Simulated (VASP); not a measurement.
## InBi: how cutoff and mesh change the relaxed cell

Aim: test the relaxed volume of InBi against cutoff and mesh. The starting structure is a measured crystal structure from the Crystallography Open Database. The first relaxation on each setting starts from this cell expanded by 3 % in volume.

Main program and level: VASP 6.6.1; Kohn-Sham DFT with plane waves and PAW; PBEsol.

## (1) The starting structure

The structure is tetragonal, space group P4/nmm (No. 129). The conventional cell has a = 5.005 Å, b = 5.005 Å, c = 4.771 Å, α = 90.00°, β = 90.00°, γ = 90.00°. Nearest to Bi lie 4 In at 3.13 Å. In has 4 Bi at 3.13 Å nearest. Farther neighbours are not listed.

## (2) Reference relaxation

This run starts from the cell of an earlier relaxation, which isn't shown; the restart sets up the plane waves anew.

INCAR

```
SYSTEM = InBi
PREC = Accurate
ENCUT = 450
EDIFF = 1E-06
NELM = 100
ISMEAR = 1
SIGMA = 0.15
LREAL = .FALSE.
ALGO = Normal
GGA = PS
NBANDS = 34
LORBIT = 11
LWAVE = .FALSE.
LCHARG = .FALSE.
KPAR = 4
IBRION = 2
NSW = 50
ISIF = 3
EDIFFG = -0.004
```

POSCAR

```
InBi
1.0
    4.8930207053      0.0000000000      0.0000000000
    0.0000000000      4.8930207053      0.0000000000
    0.0000000000      0.0000000000      4.8754689318
Bi In
2 2
Direct
    0.5000000000      0.0000000000      0.5993350817
    0.0000000000      0.5000000000      0.4006649183
    0.5000000000      0.5000000000      0.0000000000
    0.0000000000      0.0000000000      0.0000000000
```

KPOINTS

```
Automatic mesh
0
Gamma
8 8 8
0 0 0
```

PAW data sets: Bi_d and In_d (PBE family, release 64).

Started as:

```sh
> mpirun -np 4 vasp_std
```

Log:

```text
[banner, memory and clock lines left out]
running    4 mpi-ranks, on    1 nodes
 distrk:  each k-point on    1 cores,    4 groups
 distr:  one band on    1 cores,    1 groups

 POSCAR found type information on POSCAR BiIn
 POSCAR found :  2 types and       4 ions
|                                                                             |
|               ----> ADVICE to this user running VASP <----                  |
|                                                                             |
|     You enforced a specific xc type in the INCAR file but a different       |
|     [... a line on the potential file left out ...]
|     I HOPE YOU KNOW WHAT YOU ARE DOING!                                     |
|                                                                             |

 LDA part: xc-table for (Slater+PW92), standard interpolation
 POSCAR, INCAR and KPOINTS ok, starting setup
 FFT: planning ... GRIDC
 FFT: planning ... GRID_SOFT
 FFT: planning ... GRID
 WAVECAR not read
 entering main loop
       N       E                     dE             d eps       ncg     rms          rms(c)
DAV:   1     0.581701744576E+03    0.58170E+03   -0.26309E+04  5100   0.197E+03
DAV:   2     0.497889677749E+02   -0.53191E+03   -0.52636E+03  5108   0.512E+02
DAV:   3    -0.117395999962E+02   -0.61529E+02   -0.60800E+02  5954   0.202E+02
DAV:   4    -0.145839648917E+02   -0.28444E+01   -0.28340E+01  6150   0.462E+01
DAV:   5    -0.147302925740E+02   -0.14633E+00   -0.14630E+00  8348   0.905E+00    0.332E+00
DAV:   6    -0.146479875122E+02    0.82305E-01   -0.16968E-01  6058   0.521E+00    0.171E+00
DAV:   7    -0.146302656017E+02    0.17722E-01   -0.68113E-02  6690   0.274E+00    0.369E-01
DAV:   8    -0.146295186952E+02    0.74691E-03   -0.73055E-03  6996   0.897E-01    0.119E-01
DAV:   9    -0.146295028657E+02    0.15829E-04   -0.42143E-04  7838   0.168E-01    0.355E-02
DAV:  10    -0.146294992785E+02    0.35873E-05   -0.30345E-05  6638   0.532E-02    0.946E-03
DAV:  11    -0.146294983845E+02    0.89402E-06   -0.25391E-06  4322   0.113E-02
   1 F= -.14629498E+02 E0= -.14629768E+02  d E =-.146295E+02
 curvature:   0.00 expect dE= 0.000E+00 dE for cont linesearch  0.000E+00
 trial: gam= 0.00000 g(F)=  0.194E-06 g(S)=  0.147E-04 ort = 0.000E+00 (trialstep = 0.100E+01)
 search vector abs. value=  0.149E-04
 bond charge predicted
       N       E                     dE             d eps       ncg     rms          rms(c)
DAV:   1    -0.146298102644E+02   -0.31099E-03   -0.87880E-03  6382   0.123E+00    0.958E-02
DAV:   2    -0.146295603292E+02    0.24994E-03   -0.60287E-04  6056   0.336E-01    0.382E-02
DAV:   3    -0.146295134764E+02    0.46853E-04   -0.18442E-04  6866   0.173E-01    0.874E-03
DAV:   4    -0.146295108490E+02    0.26274E-05   -0.84355E-06  5376   0.258E-02    0.350E-03
DAV:   5    -0.146295097590E+02    0.10899E-05   -0.70796E-07  2766   0.803E-03    0.157E-03
DAV:   6    -0.146295092368E+02    0.52225E-06   -0.38918E-07  2718   0.548E-03
   2 F= -.14629509E+02 E0= -.14629783E+02  d E =-.108523E-04
 trial-energy change:   -0.000011  1 .order   -0.000010   -0.000015   -0.000006
 step:   1.6502(harm=  1.6502)  dis= 0.00011  next Energy=   -14.629511 (dE=-0.123E-04)
 reached required accuracy - stopping structural energy minimisation
```

It took 25 s on 4 MPI ranks of Intel Xeon 6975P-C (Granite Rapids), shared host; peak memory 1.4 GiB.

Lines that name or quote the potential files are left out of all logs, and their timing lines are given in words.

OUTCAR, selected parts (step 2):

```text
ion  position               nearest neighbor table
   1  0.500  0.000  0.599-   3 3.13   4 3.13   3 3.13   4 3.13   2 3.59   2 3.59   2 3.59   2 3.59
                             3 3.81   4 3.81   4 3.81   3 3.81
   2  0.000  0.500  0.401-   3 3.13   4 3.13   4 3.13   3 3.13   1 3.59   1 3.59   1 3.59   1 3.59
                             3 3.81   4 3.81   4 3.81   3 3.81
   3  0.500  0.500  0.000-   1 3.13   2 3.13   1 3.13   2 3.13   4 3.46   4 3.46   4 3.46   4 3.46
                             1 3.81   1 3.81   2 3.81   2 3.81
   4  0.000  0.000  0.000-   1 3.13   2 3.13   2 3.13   1 3.13   3 3.46   3 3.46   3 3.46   3 3.46
                             1 3.81   1 3.81   2 3.81   2 3.81

  LATTYP: Found a simple tetragonal cell.
 ALAT       =     4.8930207053
 C/A-ratio  =     0.9964128961

 Subroutine GETGRP returns: Found 16 space group operations
 (whereof  8 operations were pure point group operations)

The static configuration has the point symmetry D_2d.
 The point group associated with its full space group is D_4h.

 Found     75 irreducible k-points:

   k-points           NKPTS =     75   k-points in BZ     NKDIM =     75   number of bands    NBANDS=     34

   dimension x,y,z NGX =    36 NGY =   36 NGZ =   36
   dimension x,y,z NGXF=    72 NGYF=   72 NGZF=   72

   ENCUT  =  450.0 eV  33.07 Ry    5.75 a.u.   8.46  8.46  8.43*2*pi/ulx,y,z

   NELECT =      56.0000    total number of electrons

 k-points in reciprocal lattice and weights: Automatic mesh
   0.00000000  0.00000000  0.00000000       0.002
   0.12500000  0.00000000  0.00000000       0.008
   0.25000000  0.00000000  0.00000000       0.008
   0.37500000  0.00000000  0.00000000       0.008
   0.50000000  0.00000000  0.00000000       0.004
   0.12500000  0.12500000  0.00000000       0.008
   0.25000000  0.12500000  0.00000000       0.016
   0.37500000  0.12500000  0.00000000       0.016
   0.50000000  0.12500000  0.00000000       0.008
[...]
0.50000000  0.37500000  0.50000000       0.008
   0.50000000  0.50000000  0.50000000       0.002

 average (electrostatic) potential at core
       1-103.3042       2-103.3042       3 -93.7827       4 -93.7827

 E-fermi :   7.2211

 k-point     1 :       0.0000    0.0000    0.0000
  band No.  band energies     occupation
    ...
     23       2.4818      2.00000
     24       3.7739      2.00000
     25       3.7739      2.00000
     26       4.5461      2.00000
     27       4.8293      2.00000
     28       7.9441     -0.00000
     29       8.4267     -0.00000
     30       8.4267     -0.00000
     31      10.1965     -0.00000
     32      10.1965     -0.00000
    ...

 k-point     2 :       0.1250    0.0000    0.0000
  band No.  band energies     occupation
    ...
     24       3.1259      2.00000
     25       3.8894      2.00000
     26       4.8301      2.00000
     27       5.5901      2.00000
     28       7.1415      1.77318
     29       8.0857     -0.00000
     30       9.0174     -0.00000
     31       9.5071     -0.00000
     32      10.3022      0.00000
     33      10.4508      0.00000
    ...

 k-point     3 :       0.2500    0.0000    0.0000
  band No.  band energies     occupation
    ...
     24       2.6028      2.00000
     25       4.2301      2.00000
     26       4.9433      2.00000
     27       6.2067      2.00000
     28       7.1211      1.89583
     29       7.2928      0.28481
     30       8.6999     -0.00000
     31       9.3565     -0.00000
     32       9.9904     -0.00000
     33      10.6135      0.00000
    ...

  Total        0.0100990      0.0100990     -0.0001357      0.0000000     -0.0000000      0.0000000
  in kB        0.1385251      0.1385251     -0.0018614      0.0000000     -0.0000000      0.0000000
  external PRESSURE =       0.0917296 kB  Pullay stress =       0.0000000 kB

  energy-cutoff  :      450.00
  volume of cell :      116.80
      direct lattice vectors                 reciprocal lattice vectors
     4.894450977  0.000000000  0.000000000     0.204313008  0.000000000  0.000000000
     0.000000000  4.894450977 -0.000000000     0.000000000  0.204313008  0.000000000
     0.000000000 -0.000000000  4.875857081     0.000000000  0.000000000  0.205092148

 POSITION                                       TOTAL-FORCE (eV/Angst)
 -----------------------------------------------------------------------------------
      2.44723     -0.00000      2.92220        -0.000000     -0.000000      0.000196
      0.00000      2.44723      1.95365         0.000000      0.000000     -0.000196
      2.44723      2.44723     -0.00000        -0.000000     -0.000000      0.000000
      0.00000      4.89445     -0.00000        -0.000000      0.000000      0.000000
 -----------------------------------------------------------------------------------
    total drift:                                0.000000      0.000000     -0.000000

  FREE ENERGIE OF THE ION-ELECTRON SYSTEM (eV)
  ---------------------------------------------------
  free  energy   TOTEN  =       -14.6295092368 eV

  energy  without entropy=      -14.6303299933  energy(sigma->0) =      -14.62978282

 reached required accuracy - stopping structural energy minimisation

 total charge
# of ion       s       p       d       tot
------------------------------------------
    1        1.534   1.341   9.914  12.789
    2        1.534   1.341   9.914  12.789
    3        0.981   0.507   9.855  11.343
    4        0.981   0.507   9.855  11.343
--------------------------------------------------
tot          5.029   3.697  39.539  48.264

[... 3 further parts left out ...]
```

CONTCAR:

```
InBi
   1.00000000000000
     4.8944509771918918    0.0000000000000000    0.0000000000000000
     0.0000000000000000    4.8944509771918918   -0.0000000000000000
     0.0000000000000000   -0.0000000000000000    4.8758570810978217
  Bi              In
     2     2
Direct
     0.5000000000000000    0.0000000000000000    0.5993210503624251
     0.0000000000000000    0.5000000000000000    0.4006789496375749
     0.5000000000000000    0.5000000000000000    0.0000000000000000
     0.0000000000000000    1.0000000000000000    0.0000000000000000
```

The PAW data sets were made with PBE, which is usual practice but a small mismatch for other functionals. The run keeps the 16 symmetry operations of its start, so it cannot find a distortion of lower symmetry.

The reference relaxation ends at 29.201 Å³ an atom.

## (3) Relaxation with a cutoff of 240 eV

Against step 2 the input has ENCUT = 240. This run starts from the cell of an earlier relaxation, which isn't shown; the restart sets up the plane waves anew.

INCAR, as its differences from that of step 2:

```diff
@@ -2,3 +2,3 @@
 PREC = Accurate
-ENCUT = 450
+ENCUT = 240
 EDIFF = 1E-06
```

POSCAR

```
InBi
1.0
    4.9051726796      0.0000000000      0.0000000000
    0.0000000000      4.9051726796      0.0000000000
    0.0000000000      0.0000000000      4.8094498193
Bi In
2 2
Direct
    0.5000000000      0.0000000000      0.5963878163
    0.0000000000      0.5000000000      0.4036121837
    0.5000000000      0.5000000000      0.0000000000
    0.0000000000      0.0000000000      0.0000000000
```

KPOINTS is that of step 2.

Started as:

```sh
> mpirun -np 4 vasp_std
```

Log:

```text
[banner, memory and clock lines left out]
running    4 mpi-ranks, on    1 nodes
[...]
[... a notice as in an earlier step ...]

 LDA part: xc-table for (Slater+PW92), standard interpolation
 POSCAR, INCAR and KPOINTS ok, starting setup
[...]
entering main loop
       N       E                     dE             d eps       ncg     rms          rms(c)
DAV:   1     0.466356773277E+03    0.46636E+03   -0.19169E+04  5100   0.125E+03
DAV:   2     0.245197817213E+02   -0.44184E+03   -0.43718E+03  5264   0.400E+02
DAV:   3    -0.134875112660E+02   -0.38007E+02   -0.37568E+02  6006   0.143E+02
DAV:   4    -0.146832837240E+02   -0.11958E+01   -0.11931E+01  6344   0.260E+01
[...]
DAV:   9    -0.146221218498E+02    0.42050E-04   -0.28820E-04  7206   0.126E-01    0.249E-02
DAV:  10    -0.146221200437E+02    0.18061E-05   -0.23961E-05  5976   0.373E-02    0.589E-03
DAV:  11    -0.146221194778E+02    0.56586E-06   -0.22083E-06  4134   0.955E-03
   1 F= -.14622119E+02 E0= -.14622341E+02  d E =-.146221E+02
[... from here on, the cycles between the ionic steps are left out ...]
   2 F= -.14622894E+02 E0= -.14623145E+02  d E =-.774253E-03
   3 F= -.14625494E+02 E0= -.14625741E+02  d E =-.337499E-02
   4 F= -.14625494E+02 E0= -.14625741E+02  d E =-.337471E-02
   5 F= -.14625685E+02 E0= -.14625930E+02  d E =-.190581E-03
   6 F= -.14625802E+02 E0= -.14626037E+02  d E =-.308040E-03
   7 F= -.14625811E+02 E0= -.14626049E+02  d E =-.316919E-03
   8 F= -.14625839E+02 E0= -.14626073E+02  d E =-.276786E-04
   9 F= -.14625889E+02 E0= -.14626111E+02  d E =-.782039E-04
[...]
reached required accuracy - stopping structural energy minimisation
```

It took 38 s on 4 MPI ranks; peak memory 0.82 GiB.

From OUTCAR (step 3):

```text
  Total        0.0021963      0.0021963     -0.0129466      0.0000000      0.0000000      0.0000000
  in kB        0.0307700      0.0307700     -0.1813854      0.0000000      0.0000000      0.0000000
  external PRESSURE =      -0.0399485 kB  Pullay stress =       0.0000000 kB

 POSITION                                       TOTAL-FORCE (eV/Angst)
 -----------------------------------------------------------------------------------
      2.43882      0.00000      2.85926        -0.000000     -0.000000     -0.003623
      0.00000      2.43882      1.94744         0.000000      0.000000      0.003623
      2.43882      2.43882     -0.00000         0.000000     -0.000000      0.000000
      0.00000      0.00000      0.00000         0.000000      0.000000      0.000000
 -----------------------------------------------------------------------------------
    total drift:                                0.000000      0.000000      0.000000

  FREE ENERGIE OF THE ION-ELECTRON SYSTEM (eV)
  ---------------------------------------------------
  free  energy   TOTEN  =       -14.6258893125 eV

  energy  without entropy=      -14.6265550013  energy(sigma->0) =      -14.62611121

[... 2 parts as in an earlier step ...]

[... 2 further parts left out ...]
[key lines of the parts left out:]
E-fermi :   7.4683
```

Logs of long relaxations may skip ionic steps without a mark.

With a cutoff of 240 eV the cell ends at 28.589 Å³ an atom, -2.09 % from the reference, a by -0.3 % and c by -1.4 %, and since the restart alone still moved it by -1.2 % it may not have settled.

## (4) Relaxation with a 4×4×4 mesh

Against step 2 the input has a 4×4×4 mesh. This run starts from the cell of an earlier relaxation, which isn't shown; the restart sets up the plane waves anew.

INCAR, as its differences from that of step 3:

```diff
@@ -2,3 +2,3 @@
 PREC = Accurate
-ENCUT = 240
+ENCUT = 450
 EDIFF = 1E-06
```

POSCAR

```
InBi
1.0
    4.9768754493      0.0000000000      0.0000000000
    0.0000000000      4.9768754493      0.0000000000
    0.0000000000      0.0000000000      4.6787888155
Bi In
2 2
Direct
    0.5000000000      0.0000000000      0.5938116569
    0.0000000000      0.5000000000      0.4061883431
    0.5000000000      0.5000000000      0.0000000000
    0.0000000000      0.0000000000      0.0000000000
```

KPOINTS

```
Automatic mesh
0
Gamma
4 4 4
0 0 0
```

Started as:

```sh
> mpirun -np 4 vasp_std
```

Log:

```text
[... set-up lines as in an earlier step ...]
 entering main loop
       N       E                     dE             d eps       ncg     rms          rms(c)
DAV:   1     0.583694288821E+03    0.58369E+03   -0.26136E+04  1224   0.196E+03
DAV:   2     0.494109234172E+02   -0.53428E+03   -0.52828E+03  1224   0.513E+02
DAV:   3    -0.118282563822E+02   -0.61239E+02   -0.60562E+02  1400   0.202E+02
DAV:   4    -0.146068046684E+02   -0.27785E+01   -0.27741E+01  1466   0.465E+01
[...]
DAV:  10    -0.146579910425E+02    0.38250E-05   -0.30724E-05  1474   0.504E-02    0.983E-03
DAV:  11    -0.146579899718E+02    0.10707E-05   -0.41152E-06  1082   0.149E-02    0.214E-03
DAV:  12    -0.146579899031E+02    0.68709E-07   -0.65711E-07   716   0.780E-03
   1 F= -.14657990E+02 E0= -.14656065E+02  d E =-.146580E+02
[...]
2 F= -.14657999E+02 E0= -.14656072E+02  d E =-.955920E-05
[...]
3 F= -.14657999E+02 E0= -.14656072E+02  d E =-.954003E-05
[...]
4 F= -.14657998E+02 E0= -.14656072E+02  d E =-.830221E-05
[...]
5 F= -.14658004E+02 E0= -.14656072E+02  d E =-.548436E-05
 trial-energy change:   -0.000005  1 .order   -0.000004   -0.000005   -0.000004
 step:   3.3195(harm=  3.3195)  dis= 0.00127  next Energy=   -14.658007 (dE=-0.928E-05)
 reached required accuracy - stopping structural energy minimisation
```

It took 14 s on 4 MPI ranks; peak memory 0.86 GiB; 55 s of CPU time.

OUTCAR, selected parts (step 4):

```text
  Total       -0.0066250     -0.0066250      0.0074506      0.0000000      0.0000000      0.0000000
  in kB       -0.0915330     -0.0915330      0.1029404      0.0000000      0.0000000      0.0000000
  external PRESSURE =      -0.0267085 kB  Pullay stress =       0.0000000 kB

 POSITION                                       TOTAL-FORCE (eV/Angst)
 -----------------------------------------------------------------------------------
      2.48882      0.00000      2.77971         0.000000      0.000000      0.003893
      0.00000      2.48882      1.90056         0.000000     -0.000000     -0.003893
      2.48882      2.48882      4.68027         0.000000     -0.000000      0.000000
      4.97764      0.00000      4.68027        -0.000000      0.000000      0.000000
 -----------------------------------------------------------------------------------
    total drift:                                0.000000     -0.000000      0.000000

  FREE ENERGIE OF THE ION-ELECTRON SYSTEM (eV)
  ---------------------------------------------------
  free  energy   TOTEN  =       -14.6580036897 eV

  energy  without entropy=      -14.6522073324  energy(sigma->0) =      -14.65607157

[... 1 part as in an earlier step ...]

[... 3 further parts left out ...]
[key lines of the parts left out:]
E-fermi :   7.1485
```

With a 4×4×4 mesh the cell ends at 28.991 Å³ an atom, -0.72 % from the reference, a by +1.7 % and c by -4.0 %.

[end of part 1 of 2]

[Lines on the potential files, build, host, timing and source positions are cut from VASP's logs without a mark.]

[Logs are printed without paths, hosts, clocks, repeated set-up lines and the standing remarks that a program may print on its own settings, such as how far it seeks lower states.]

[Hosts, paths, dates, database ids (printed as entryN), source tags and the programs' standing remarks are cut or masked in the printed files.]
